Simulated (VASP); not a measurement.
# Hf2SnC (P6_3/mmc) in VASP: relaxation of shape and atoms at fixed volume with PBEsol

Aim: the relaxation of shape and atoms at fixed volume of Hf2SnC with PBEsol.

Everything below comes from runs of VASP 6.6.1. Logs are shortened: lines on timing, memory, paths and dates and some standing lists are left out, and cuts for length are marked.

## Step 1: The cell of the first run

Symmetry: P6_3/mmc, No. 194, hexagonal system. The conventional cell has a = 3.193 Å, b = 3.193 Å, c = 13.987 Å, α = 90.00°, β = 90.00°, γ = 120.00°. Hf (site symmetry 3m) has 3 C at 2.21 Å and 3 Sn at 2.93 Å and 9 Hf at 3.05 to 3.19 Å within 3.2 Å. Sn (site symmetry -6m2) has 6 Hf at 2.93 Å and 6 Sn at 3.19 Å and 6 C at 3.95 Å within 4.0 Å. C (site symmetry -3m) has 6 Hf at 2.21 Å within 2.9 Å.

## Step 2: Relaxation of shape and atoms at fixed volume, PBEsol (15.43 Å³/atom)

Contents of INCAR:

```
SYSTEM = Hf2SnC
PREC     = Accurate       ! precision mode
ENCUT    = 600            ! plane-wave cutoff, eV
EDIFF    = 1E-6           ! SCF threshold, eV
ISMEAR   = 0              ! smearing method
SIGMA    = 0.1            ! smearing width, eV
LREAL    = .FALSE.        ! projectors in reciprocal space
LASPH    = .TRUE.         ! aspherical terms in the spheres
NELM     = 80             ! most SCF steps
ALGO     = Normal         ! electronic algorithm
ISIF     = 4              ! what is computed and relaxed
LWAVE    = .FALSE.        ! write WAVECAR
LCHARG   = .FALSE.        ! write CHGCAR
GGA      = PS             ! functional
IBRION   = 2              ! ionic algorithm
NSW      = 50             ! ionic steps
EDIFFG   = -0.01          ! ionic threshold
```

Contents of KPOINTS:

```
Automatic mesh
0
G
  12 12 4
  0 0 0
```

Contents of POSCAR:

```
Hf2SnC
1.0
    3.1926273022      0.0000000000      0.0000000000
   -1.5963136511      2.7648963485      0.0000000000
    0.0000000000      0.0000000000     13.9867056306
Hf Sn C
4 2 2
Direct
    0.3333333333      0.6666666667      0.0867727242
    0.6666666667      0.3333333333      0.5867727242
    0.6666666667      0.3333333333      0.9132272758
    0.3333333333      0.6666666667      0.4132272758
    0.3333333333      0.6666666667      0.7500000000
    0.6666666667      0.3333333333      0.2500000000
    0.0000000000      0.0000000000      0.0000000000
    0.0000000000      0.0000000000      0.5000000000
```

Potentials or basis: VASP PAW PBE potentials, release 64 (Hf_pv, Sn_d, C).

Command:

```console
$ cat potpaw_PBE.64/Hf_pv/POTCAR potpaw_PBE.64/Sn_d/POTCAR potpaw_PBE.64/C/POTCAR > POTCAR
$ mpirun -np 1 vasp_std > vasp.out
```

OUTCAR:

```text
SYSTEM = Hf2SnC
   PREC = Accurate
   ENCUT = 600
   EDIFF = 1E-6
   ISMEAR = 0
   LREAL = .FALSE.
   LASPH = .TRUE.
   NELM = 80
   ISIF = 4
   GGA = PS
   IBRION = 2
   NSW = 50
   EDIFFG = -0.01

 ion  position               nearest neighbor table
   1  0.333  0.667  0.087-   7 2.21   7 2.21   7 2.21   6 2.93   6 2.93   6 2.93   3 3.05   3 3.05
                             3 3.05
   2  0.667  0.333  0.587-   8 2.21   8 2.21   8 2.21   5 2.93   5 2.93   5 2.93   4 3.05   4 3.05
                             4 3.05
   3  0.667  0.333  0.913-   7 2.21   7 2.21   7 2.21   5 2.93   5 2.93   5 2.93   1 3.05   1 3.05
                             1 3.05
   4  0.333  0.667  0.413-   8 2.21   8 2.21   8 2.21   6 2.93   6 2.93   6 2.93   2 3.05   2 3.05
                             2 3.05
   5  0.333  0.667  0.750-   2 2.93   3 2.93   2 2.93   3 2.93   2 2.93   3 2.93
   6  0.667  0.333  0.250-   1 2.93   4 2.93   1 2.93   4 2.93   1 2.93   4 2.93
   7  0.000  0.000  0.000-   1 2.21   3 2.21   1 2.21   3 2.21   3 2.21   1 2.21
   8  0.000  0.000  0.500-   2 2.21   4 2.21   4 2.21   2 2.21   2 2.21   4 2.21

  LATTYP: Found a hexagonal cell.
 ALAT       =     3.1926273022
 C/A-ratio  =     4.3809390532

  Lattice vectors:

 A1 = (   3.1926273022,   0.0000000000,   0.0000000000)
 A2 = (  -1.5963136511,   2.7648963485,   0.0000000000)
 A3 = (   0.0000000000,   0.0000000000,  13.9867056306)

Analysis of symmetry for initial positions (statically):
=====================================================================
 Subroutine PRICEL returns:
 Original cell was already a primitive cell.

 Routine SETGRP: Setting up the symmetry group for a
 hexagonal supercell.

 Subroutine GETGRP returns: Found 24 space group operations
 (whereof 12 operations were pure point group operations)
 out of a pool of 24 trial point group operations.

The static configuration has the point symmetry D_3d.
 The point group associated with its full space group is D_6h.

Analysis of symmetry for dynamics (positions and initial velocities):
=====================================================================
 Subroutine PRICEL returns:
 Original cell was already a primitive cell.

 Routine SETGRP: Setting up the symmetry group for a
 hexagonal supercell.

 Subroutine GETGRP returns: Found 24 space group operations
 (whereof 12 operations were pure point group operations)
 out of a pool of 24 trial point group operations.

The dynamic configuration has the point symmetry D_3d.
 The point group associated with its full space group is D_6h.

 Subroutine INISYM returns: Found 24 space group operations
 (whereof 12 operations are pure point group operations),
 and found     1 'primitive' translations

----------------------------------------------------------------------------------------

                                     Primitive cell

  volume of cell :     123.4646

  direct lattice vectors                    reciprocal lattice vectors
     3.192627302  0.000000000  0.000000000     0.313221653  0.180838605  0.000000000
    -1.596313651  2.764896349  0.000000000     0.000000000  0.361677211  0.000000000
     0.000000000  0.000000000 13.986705631     0.000000000  0.000000000  0.071496464

  length of vectors
     3.192627302  3.192627302 13.986705631     0.361677211  0.361677211  0.071496464

  position of ions in fractional coordinates (direct lattice)
     0.333333333  0.666666667  0.086772724
     0.666666667  0.333333333  0.586772724
     0.666666667  0.333333333  0.913227276
     0.333333333  0.666666667  0.413227276
     0.333333333  0.666666667  0.750000000
     0.666666667  0.333333333  0.250000000
     0.000000000  0.000000000  0.000000000
     0.000000000  0.000000000  0.500000000

  ion indices of the primitive-cell ions
   primitive index   ion index
                 1           1
                 2           2
                 3           3
                 4           4
                 5           5
                 6           6
                 7           7
                 8           8

----------------------------------------------------------------------------------------

 KPOINTS: Automatic mesh

Automatic generation of k-mesh.
 Grid dimensions read from file:
 generate k-points for:   12   12    4

 Generating k-lattice:

  Cartesian coordinates                     Fractional coordinates (reciprocal lattice)
     0.026101804  0.015069884  0.000000000     0.083333333  0.000000000  0.000000000
     0.000000000  0.030139768  0.000000000     0.000000000  0.083333333  0.000000000
     0.000000000  0.000000000  0.017874116     0.000000000  0.000000000  0.250000000

  Length of vectors
     0.030139768  0.030139768  0.017874116

  Shift w.r.t. Gamma in fractional coordinates (k-lattice)
     0.000000000  0.000000000  0.000000000

 Subroutine IBZKPT returns following result:
 ===========================================

 Found     57 irreducible k-points:

 Following reciprocal coordinates:
            Coordinates               Weight
  0.000000  0.000000  0.000000      1.000000
  0.083333  0.000000  0.000000      6.000000
  0.166667  0.000000  0.000000      6.000000
  0.250000  0.000000  0.000000      6.000000
  0.333333  0.000000  0.000000      6.000000
  0.416667  0.000000  0.000000      6.000000
[... 16 lines left out ...]
  0.250000  0.000000  0.250000     12.000000
  0.333333  0.000000  0.250000     12.000000
 [... further k-points ...]
   k-points           NKPTS =     57   k-points in BZ     NKDIM =     57   number of bands    NBANDS=     45
   number of dos      NEDOS =    301   number of ions     NIONS =      8
   total plane-waves  NPLWV =  87808
   dimension x,y,z NGX =    28 NGY =   28 NGZ =  112
   dimension x,y,z NGXF=    56 NGYF=   56 NGZF=  224
   ions per type =               4   2   2
   NGX,Y,Z   is equivalent  to a cutoff of  14.58, 14.58, 13.31 a.u.
   NGXF,Y,Z  is equivalent  to a cutoff of  29.16, 29.16, 26.62 a.u.
 SYSTEM =  Hf2SnC
   PREC   = accura    normal or accurate (medium, high low for compatibility)
   ISTART =      0    job   : 0-new  1-cont  2-samecut
   ICHARG =      2    charge: 1-file 2-atom 10-const
   ISPIN  =      1    spin polarized calculation?
   LNONCOLLINEAR =      F non collinear calculations
   LSORBIT =      F    spin-orbit coupling
   LASPH  =      T    aspherical Exc in radial PAW
   ENCUT  =  600.0 eV  44.10 Ry    6.64 a.u.   6.38  6.38 27.93*2*pi/ulx,y,z
   NELM   =     80;   NELMIN=  2; NELMDL= -5     # of ELM steps
   EDIFF  = 0.1E-05   stopping-criterion for ELM
   LREAL  =      F    real-space projection
   EDIFFG = -.1E-01   stopping-criterion for IOM
   NSW    =     50    number of steps for IOM
   IBRION =      2    ionic relax: 0-MD 1-quasi-New 2-CG
   NFREE  =      1    steps in history (QN), initial steepest desc. (CG)
   ISIF   =      4    stress and relaxation
   ISYM   =      2    0-nonsym 1-usesym 2-fastsym
   POTIM  = 0.5000    time-step for ionic-motion
   TEBEG  =    0.0;   TEEND  =   0.0 temperature during run
   PSTRESS=    0.0 pullay stress
   NELECT =      76.0000    total number of electrons
   NUPDOWN=      -1.0000    fix difference up-down
   EMIN   =  10.00;   EMAX   =-10.00  energy-range for DOS
   EFERMI =   0.00;   METHOD = LEGACY
   ISMEAR =     0;   SIGMA  =   0.10  broadening in eV -4-tet -1-fermi 0-gaus
   EFERMI_NEDOS =   21; number of points for ismear=-14 and -15
   IALGO  =     38    algorithm
   IMIX   =      4    mixing-type and parameters
     AMIX     =   0.40;   BMIX     =  1.00
     AMIX_MAG =   1.60;   BMIX_MAG =  1.00
  volume/ion in A,a.u.               =      15.43       104.15
  Fermi-wavevector in a.u.,A,eV,Ry     =   1.392618  2.631666 26.386916  1.939384
  Thomas-Fermi vector in A             =   2.516343
   LORBIT       =      0    0 simple, 1 ext, 2 COOP (PROOUT), +10 PAW based schemes
   GGA     = PS    functional components
   LHFCALC =     F    Hartree Fock is set to
   AEXX    =    0.0000 exact exchange contribution
   IVDW    =     0    specifies the selected vdW correction
   LEPSILON=     F    determine dielectric tensor
   LRPA    =     F    only Hartree local field effects (RPA)
 conjugate gradient relaxation of ions
 non-spin polarized calculation
 Gauss-broadening in eV      SIGMA  =   0.10
  energy-cutoff  :      600.00
  volume of cell :      123.46
 maximum number of plane-waves:      4156
 NGX is ok and might be reduce to    28
   NGX = 13   NGY = 13   NGZ = 55

--------------------------------------- Ionic step        1  -------------------------------------------

 number of electron      76.0000008 magnetization

 Free energy of the ion-electron system (eV)
  ---------------------------------------------------
  ext. energy  EPLUGINS =         0.00000000
  ---------------------------------------------------
  free energy    TOTEN  =       -76.05100750 eV

  energy without entropy =      -76.03174512  energy(sigma->0) =      -76.04137631

------------------------ aborting loop because EDIFF is reached ----------------------------------------

  FORCE on cell =-STRESS in cart. coord.  units (eV):
  Direction    XX          YY          ZZ          XY          YZ          ZX
  --------------------------------------------------------------------------------------
  -------------------------------------------------------------------------------------
  Total       13.4422898     13.4422898     13.8317093      0.0000000      0.0000000      0.0000000
  in kB      174.4380909    174.4380909    179.4915150      0.0000000      0.0000000      0.0000000
  external PRESSURE =     176.1225656 kB  Pullay stress =       0.0000000 kB
[... 111 lines left out ...]
  energy  without entropy=      -76.0378406492  energy(sigma->0) =      -76.04656284

--------------------------------------- Ionic step        4  -------------------------------------------

 number of electron      76.0000009 magnetization

 Free energy of the ion-electron system (eV)
  ---------------------------------------------------
  ext. energy  EPLUGINS =         0.00000000
  ---------------------------------------------------
  free energy    TOTEN  =       -76.05535934 eV

  energy without entropy =      -76.03822734  energy(sigma->0) =      -76.04679334

 E-fermi :   8.3378     XC(G=0): -12.3784

 val. band max:        8.3077253241   @ k =   0.3333   0.3333   0.5000
 cond. band min:       8.3461718297   @ k =   0.0833   0.0833   0.5000
 fundamental gap:      0.0384465056
 Fermi energy:         8.3378262259

 k-point     1 :       0.0000    0.0000    0.0000
  band No.  band energies     occupation
      1     -22.2577      2.00000
      2     -22.2445      2.00000
      3     -21.6235      2.00000
      4     -21.6077      2.00000
      5     -21.4574      2.00000
      6     -21.4574      2.00000
[... 1141 lines left out ...]
     44      11.3223      0.00000
     45      11.6877      0.00000

 [... further k-points ...]

------------------------ aborting loop because EDIFF is reached ----------------------------------------

  FORCE on cell =-STRESS in cart. coord.  units (eV):
  Direction    XX          YY          ZZ          XY          YZ          ZX
  --------------------------------------------------------------------------------------
  -------------------------------------------------------------------------------------
  Total       13.2354979     13.2354979     13.2690657      0.0000000     -0.0000000      0.0000000
  in kB      171.7545904    171.7545904    172.1901930      0.0000000     -0.0000000      0.0000000
  external PRESSURE =     171.8997913 kB  Pullay stress =       0.0000000 kB
[... 23 lines left out ...]
  FREE ENERGIE OF THE ION-ELECTRON SYSTEM (eV)
  ---------------------------------------------------
  free  energy   TOTEN  =       -76.0553593416 eV

  energy  without entropy=      -76.0382273376  energy(sigma->0) =      -76.04679334

 reached required accuracy - stopping structural energy minimisation
```

It took 33 min on 1 thread of Intel Xeon 8259CL, shared host; peak memory 0.53 GiB.

What came out:

| Quantity | Value |
| --- | --- |
| Free energy | -76.0554 eV |
| Energy gained by relaxing | 0.5 meV/atom |
| Ionic steps | 4 |
| Pressure after relaxing | 17.2 GPa |
| Largest force after relaxing | 0.003 eV/Å |
| Band gap on the k mesh | zero (bands 38 and 39 overlap by 1.90 eV) |

Forces on the atoms (eV/Å):
```
Hf   0.000  0.000 -0.003
Hf   0.000  0.000 -0.003
Hf   0.000  0.000  0.003
Hf   0.000  0.000  0.003
Sn   0.000  0.000  0.000
Sn   0.000  0.000  0.000
C    0.000  0.000  0.000
C    0.000  0.000  0.000
```

Step by step:
```csv
step,energy change (eV),largest force (eV/Å),pressure (GPa),volume (Å³)
1,0.0000,0.2371,17.61,123.46
2,-0.0037,0.0995,17.04,123.46
3,-0.0043,0.0059,17.20,123.46
4,-0.0044,0.0032,17.19,123.46
```

Final structure:
```
Hf Sn C
1.0
     3.18967    0.00000    0.00000
    -1.59484    2.76234    0.00000
     0.00000    0.00000   14.01263
Hf Sn C
4 2 2
Cartesian
  0.0000 1.8416 1.2242
  1.5948 0.9208 8.2305
  1.5948 0.9208 12.7885
  0.0000 1.8416 5.7821
  0.0000 1.8416 10.5095
  1.5948 0.9208 3.5032
  0.0000 0.0000 0.0000
  0.0000 0.0000 7.0063
```

Caveat: the PAW data sets were made with another functional, which shifts forces and pressure a little; spin-orbit coupling is left out, which moves the levels of the heavy elements.

The gap in the log of VASP goes by the Fermi energy; the results here count the filled bands.